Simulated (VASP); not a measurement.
# BiBrO (P4/nmm) in VASP: single point with r2SCAN

Aim: the single point of BiBrO with r2SCAN.

All numbers are computed with VASP 6.6.1; they aren't measurements. Logs are shortened: lines on timing, memory, paths and dates and some standing lists are left out, and cuts for length are marked.

## Step 1: The crystal as given

The structure is tetragonal, space group P4/nmm (No. 129). The conventional cell has a = 3.798 Å, b = 3.798 Å, c = 7.019 Å, α = 90.00°, β = 90.00°, γ = 90.00°. Bi (site symmetry 4mm) has 4 O at 2.26 Å as nearest neighbours. Around O (site symmetry -4m2) lie 4 Bi at 2.26 Å. Br (site symmetry 4mm) is surrounded by 5 Bi at 3.00 to 3.22 Å and 4 O at 3.19 Å and 4 Br at 3.28 Å.

## Step 2: Single point, r2SCAN

The input, POSCAR:

```
BiBrO
1.0
    3.7979138722      0.0000000000      0.0000000000
    0.0000000000      3.7979138722      0.0000000000
    0.0000000000      0.0000000000      7.0191627941
Bi O Br
2 2 2
Direct
    0.0000000000      0.5000000000      0.1750600528
    0.5000000000      0.0000000000      0.8249399472
    0.0000000000      0.0000000000      0.0000000000
    0.5000000000      0.5000000000      0.0000000000
    0.0000000000      0.5000000000      0.6345106767
    0.5000000000      0.0000000000      0.3654893233
```

The input, INCAR.step1:

```
SYSTEM = BiBrO
PREC = Accurate
ENCUT = 520
ISMEAR = 1
SIGMA = 0.0252
LREAL = .FALSE.
LASPH = .TRUE.
NELM = 100
NBANDS = 37
GGA = PE
ALGO = Normal
EDIFF = 1E-4
LWAVE = .TRUE.
LCHARG = .FALSE.
```

The input, INCAR.step2:

```
SYSTEM = BiBrO
PREC = Accurate
ENCUT = 520
EDIFF = 1E-6
ISMEAR = 1
SIGMA = 0.0252
LREAL = .FALSE.
LASPH = .TRUE.
NELM = 100
ALGO = Normal
ISIF = 2
LWAVE = .FALSE.
LCHARG = .FALSE.
METAGGA = R2SCAN
LMIXTAU = .TRUE.
NBANDS = 37
ISTART = 1
```

The input, KPOINTS:

```
regular mesh
0
G
  7 7 3
  0 0 0
```

Potentials or basis: VASP PAW PBE potentials, release 64 (Bi_d, O, Br).

Started as:

```console
$ cat potpaw_PBE.64/Bi_d/POTCAR potpaw_PBE.64/O/POTCAR potpaw_PBE.64/Br/POTCAR > POTCAR
$ cp INCAR.step1 INCAR
$ mpirun -np 1 vasp_std > vasp.out
$ cp INCAR.step2 INCAR
$ mpirun -np 1 vasp_std > vasp.out
```

OUTCAR:

```text
SYSTEM = BiBrO
   PREC = Accurate
   ENCUT = 520
   EDIFF = 1E-6
   ISMEAR = 1
   LREAL = .FALSE.
   LASPH = .TRUE.
   NELM = 100
   ISIF = 2
   METAGGA = R2SCAN
   ISTART = 1

 ion  position               nearest neighbor table
   1  0.000  0.500  0.175-   3 2.26   4 2.26   3 2.26   4 2.26   6 3.00   6 3.00   6 3.00   6 3.00
                             5 3.22   2 3.64   2 3.64   2 3.64   2 3.64
   2  0.500  0.000  0.825-   3 2.26   4 2.26   4 2.26   3 2.26   5 3.00   5 3.00   5 3.00   5 3.00
                             6 3.22   1 3.64   1 3.64   1 3.64   1 3.64
   3  0.000  0.000  0.000-   1 2.26   2 2.26   1 2.26   2 2.26
   4  0.500  0.500  0.000-   1 2.26   2 2.26   2 2.26   1 2.26
   5  0.000  0.500  0.635-   2 3.00   2 3.00   2 3.00   2 3.00   1 3.22
   6  0.500  0.000  0.365-   1 3.00   1 3.00   1 3.00   1 3.00   2 3.22

  LATTYP: Found a simple tetragonal cell.
 ALAT       =     3.7979138722
 C/A-ratio  =     1.8481627099

  Lattice vectors:

 A1 = (   3.7979138722,   0.0000000000,   0.0000000000)
 A2 = (   0.0000000000,   3.7979138722,   0.0000000000)
 A3 = (   0.0000000000,   0.0000000000,   7.0191627941)

Analysis of symmetry for initial positions (statically):
=====================================================================
 Subroutine PRICEL returns:
 Original cell was already a primitive cell.

 Routine SETGRP: Setting up the symmetry group for a
 simple tetragonal supercell.

 Subroutine GETGRP returns: Found 16 space group operations
 (whereof  8 operations were pure point group operations)
 out of a pool of 16 trial point group operations.

The static configuration has the point symmetry D_2d.
 The point group associated with its full space group is D_4h.

Analysis of symmetry for dynamics (positions and initial velocities):
=====================================================================
 Subroutine PRICEL returns:
 Original cell was already a primitive cell.

 Routine SETGRP: Setting up the symmetry group for a
 simple tetragonal supercell.

 Subroutine GETGRP returns: Found 16 space group operations
 (whereof  8 operations were pure point group operations)
 out of a pool of 16 trial point group operations.

The dynamic configuration has the point symmetry D_2d.
 The point group associated with its full space group is D_4h.

 Subroutine INISYM returns: Found 16 space group operations
 (whereof  8 operations are pure point group operations),
 and found     1 'primitive' translations

----------------------------------------------------------------------------------------

                                     Primitive cell

  volume of cell :     101.2455

  direct lattice vectors                    reciprocal lattice vectors
     3.797913872  0.000000000  0.000000000     0.263302443  0.000000000  0.000000000
     0.000000000  3.797913872  0.000000000     0.000000000  0.263302443  0.000000000
     0.000000000  0.000000000  7.019162794     0.000000000  0.000000000  0.142467133

  length of vectors
     3.797913872  3.797913872  7.019162794     0.263302443  0.263302443  0.142467133

  position of ions in fractional coordinates (direct lattice)
     0.000000000  0.500000000  0.175060053
     0.500000000  0.000000000  0.824939947
     0.000000000  0.000000000  0.000000000
     0.500000000  0.500000000  0.000000000
     0.000000000  0.500000000  0.634510677
     0.500000000  0.000000000  0.365489323

  ion indices of the primitive-cell ions
   primitive index   ion index
                 1           1
                 2           2
                 3           3
                 4           4
                 5           5
                 6           6

----------------------------------------------------------------------------------------

 KPOINTS: regular mesh

Automatic generation of k-mesh.
 Grid dimensions read from file:
 generate k-points for:    7    7    3

 Generating k-lattice:

  Cartesian coordinates                     Fractional coordinates (reciprocal lattice)
     0.037614635  0.000000000  0.000000000     0.142857143  0.000000000  0.000000000
     0.000000000  0.037614635  0.000000000     0.000000000  0.142857143  0.000000000
     0.000000000  0.000000000  0.047489044     0.000000000  0.000000000  0.333333333

  Length of vectors
     0.037614635  0.037614635  0.047489044

  Shift w.r.t. Gamma in fractional coordinates (k-lattice)
     0.000000000  0.000000000  0.000000000

 Subroutine IBZKPT returns following result:
 ===========================================

 Found     20 irreducible k-points:

 Following reciprocal coordinates:
            Coordinates               Weight
  0.000000  0.000000  0.000000      1.000000
  0.142857  0.000000  0.000000      4.000000
  0.285714  0.000000  0.000000      4.000000
  0.428571  0.000000  0.000000      4.000000
  0.142857  0.142857  0.000000      4.000000
  0.285714  0.142857  0.000000      8.000000
[... 12 lines left out ...]
  0.428571  0.285714  0.333333     16.000000
  0.428571  0.428571  0.333333      8.000000
   k-points           NKPTS =     20   k-points in BZ     NKDIM =     20   number of bands    NBANDS=     37
   number of dos      NEDOS =    301   number of ions     NIONS =      6
   total plane-waves  NPLWV =  42336
   dimension x,y,z NGX =    28 NGY =   28 NGZ =   54
   dimension x,y,z NGXF=    56 NGYF=   56 NGZF=  108
   ions per type =               2   2   2
   NGX,Y,Z   is equivalent  to a cutoff of  12.26, 12.26, 12.79 a.u.
   NGXF,Y,Z  is equivalent  to a cutoff of  24.51, 24.51, 25.58 a.u.
 SYSTEM =  BiBrO
   PREC   = accura    normal or accurate (medium, high low for compatibility)
   ISTART =      1    job   : 0-new  1-cont  2-samecut
   ICHARG =      0    charge: 1-file 2-atom 10-const
   ISPIN  =      1    spin polarized calculation?
   LNONCOLLINEAR =      F non collinear calculations
   LSORBIT =      F    spin-orbit coupling
   LASPH  =      T    aspherical Exc in radial PAW
   ENCUT  =  520.0 eV  38.22 Ry    6.18 a.u.   7.06  7.06 13.05*2*pi/ulx,y,z
   NELM   =    100;   NELMIN=  2; NELMDL=  0     # of ELM steps
   EDIFF  = 0.1E-05   stopping-criterion for ELM
   LREAL  =      F    real-space projection
[... 7 lines left out ...]
   TEBEG  =    0.0;   TEEND  =   0.0 temperature during run
   PSTRESS=    0.0 pullay stress
   NELECT =      56.0000    total number of electrons
   NUPDOWN=      -1.0000    fix difference up-down
   EMIN   =  10.00;   EMAX   =-10.00  energy-range for DOS
   EFERMI =   0.00;   METHOD = LEGACY
   ISMEAR =     1;   SIGMA  =   0.03  broadening in eV -4-tet -1-fermi 0-gaus
   EFERMI_NEDOS =   21; number of points for ismear=-14 and -15
   IALGO  =     38    algorithm
   IMIX   =      4    mixing-type and parameters
     AMIX     =   0.40;   BMIX     =  1.00
     AMIX_MAG =   1.60;   BMIX_MAG =  1.00
  volume/ion in A,a.u.               =      16.87       113.87
  Fermi-wavevector in a.u.,A,eV,Ry     =   1.343834  2.539478 24.570627  1.805890
  Thomas-Fermi vector in A             =   2.471876
   LORBIT       =      0    0 simple, 1 ext, 2 COOP (PROOUT), +10 PAW based schemes
   METAGGA = R2SCAN    functional components
   LHFCALC =     F    Hartree Fock is set to
   AEXX    =    0.0000 exact exchange contribution
   IVDW    =     0    specifies the selected vdW correction
   LEPSILON=     F    determine dielectric tensor
   LRPA    =     F    only Hartree local field effects (RPA)
 non-spin polarized calculation
 Methfessel and Paxton  Order N= 1 SIGMA  =   0.03
  energy-cutoff  :      520.00
  volume of cell :      101.25
 maximum number of plane-waves:      2751
   NGX = 15   NGY = 15   NGZ = 27

 number of electron      55.9999989 magnetization

 Free energy of the ion-electron system (eV)
  ---------------------------------------------------
  ext. energy  EPLUGINS =         0.00000000
  ---------------------------------------------------
  free energy    TOTEN  =      -161.68976120 eV

  energy without entropy =     -161.68984073  energy(sigma->0) =     -161.68978771

 E-fermi :   6.6966     XC(G=0): -11.7938

 val. band max:        6.6753651483   @ k =   0.4286   0.0000   0.3333
 cond. band min:       9.5812608479   @ k =   0.0000   0.0000   0.3333
 fundamental gap:      2.9058956995
 Fermi energy:         6.6965802748

 k-point     1 :       0.0000    0.0000    0.0000
  band No.  band energies     occupation
      1     -16.3655      2.00000
      2     -16.0043      2.00000
      3     -16.0038      2.00000
      4     -16.0038      2.00000
      5     -15.9786      2.00000
      6     -15.9322      2.00000
[... 29 lines left out ...]
     36      15.6112      0.00000
     37      16.1561      0.00000

 k-point     2 :       0.1429    0.0000    0.0000
  band No.  band energies     occupation
      1     -16.3565      2.00000
      2     -16.0034      2.00000
      3     -16.0025      2.00000
      4     -16.0011      2.00000
      5     -15.9688      2.00000
      6     -15.9619      2.00000
[... 29 lines left out ...]
     36      16.0796      0.00000
     37      16.3243      0.00000

 k-point     3 :       0.2857    0.0000    0.0000
  band No.  band energies     occupation
      1     -16.3349      2.00000
      2     -16.1080      2.00000
      3     -15.9955      2.00000
      4     -15.9945      2.00000
      5     -15.9682      2.00000
      6     -15.9565      2.00000
[... 29 lines left out ...]
     36      16.4394      0.00000
     37      16.7378      0.00000
[... 601 lines left out ...]
 k-point    19 :       0.4286    0.2857    0.3333
  band No.  band energies     occupation
      1     -16.3273      2.00000
      2     -16.2893      2.00000
      3     -15.9723      2.00000
      4     -15.9639      2.00000
      5     -15.9406      2.00000
      6     -15.9318      2.00000
[... 29 lines left out ...]
     36      17.6124      0.00000
     37      18.0874      0.00000

 k-point    20 :       0.4286    0.4286    0.3333
  band No.  band energies     occupation
      1     -16.3438      2.00000
      2     -16.3316      2.00000
      3     -15.9768      2.00000
      4     -15.9747      2.00000
      5     -15.9101      2.00000
      6     -15.9079      2.00000
[... 29 lines left out ...]
     36      18.3248      0.00000
     37      18.6928      0.00000

------------------------ aborting loop because EDIFF is reached ----------------------------------------

  FORCE on cell =-STRESS in cart. coord.  units (eV):
  Direction    XX          YY          ZZ          XY          YZ          ZX
  --------------------------------------------------------------------------------------
  -------------------------------------------------------------------------------------
  Total       12.9786520     12.9786520     12.9185174      0.0000000      0.0000000      0.0000000
  in kB      205.3830647    205.3830647    204.4314550      0.0000000      0.0000000      0.0000000
  external PRESSURE =     205.0658615 kB  Pullay stress =       0.0000000 kB

 VOLUME and BASIS-vectors are now :
 -----------------------------------------------------------------------------
  energy-cutoff  :      520.00
  volume of cell :      101.25
      direct lattice vectors                 reciprocal lattice vectors
     3.797913872  0.000000000  0.000000000     0.263302443  0.000000000  0.000000000
     0.000000000  3.797913872  0.000000000     0.000000000  0.263302443  0.000000000
     0.000000000  0.000000000  7.019162794     0.000000000  0.000000000  0.142467133

 POSITION                                       TOTAL-FORCE (eV/Angst)
 -----------------------------------------------------------------------------------
      0.00000      1.89896      1.22878        -0.000000     -0.000000      0.130018
      1.89896      0.00000      5.79039         0.000000     -0.000000     -0.130018
      0.00000      0.00000      0.00000        -0.000000      0.000000      0.000000
      1.89896      1.89896      0.00000        -0.000000     -0.000000      0.000000
      0.00000      1.89896      4.45373        -0.000000     -0.000000     -0.007568
      1.89896      0.00000      2.56543        -0.000000      0.000000      0.007568
 -----------------------------------------------------------------------------------
    total drift:                                0.000000      0.000000      0.000000

  FREE ENERGIE OF THE ION-ELECTRON SYSTEM (eV)
  ---------------------------------------------------
  free  energy   TOTEN  =      -161.6897611954 eV

  energy  without entropy=     -161.6898407297  energy(sigma->0) =     -161.68978771
```

It took 4.5 min on 1 thread of Intel Xeon Platinum 8259CL at 2.50GHz (Skylake/Cascade Lake), shared host; peak memory 0.24 GiB.

What came out:

```yaml
Free_energy: -161.6898 eV
Pressure: 20.5 GPa
Largest_force: 0.130 eV/Å
Band_gap_on_the_k_mesh: 2.91 eV, indirect (least direct gap 3.30 eV)
```

Forces on the atoms (eV/Å):
```
Bi   0.000  0.000  0.130
Bi   0.000  0.000 -0.130
O    0.000  0.000  0.000
O    0.000  0.000  0.000
Br   0.000  0.000 -0.008
Br   0.000  0.000  0.008
```

Levels at points of the mesh, in eV from the valence-band top:
```csv
k point,band 26,band 27,band 28,band 29,band 30,band 31
"(0.00, 0.00, 0.00)",-1.38,-1.38,-0.83,3.72,4.63,5.88
```

Caveat: so large a pressure means that the cell lies far from this level's equilibrium, or that cutoff or potentials fall short; the potentials were made for another functional, which shifts forces and pressure; spin-orbit coupling is left out, which as a rule narrows the gap of such compounds by several tenths of an eV; an odd mesh through Γ misses points on the zone boundary, where band edges often lie. r2SCAN opens gaps a little over a GGA but as a rule still falls short of measured ones.
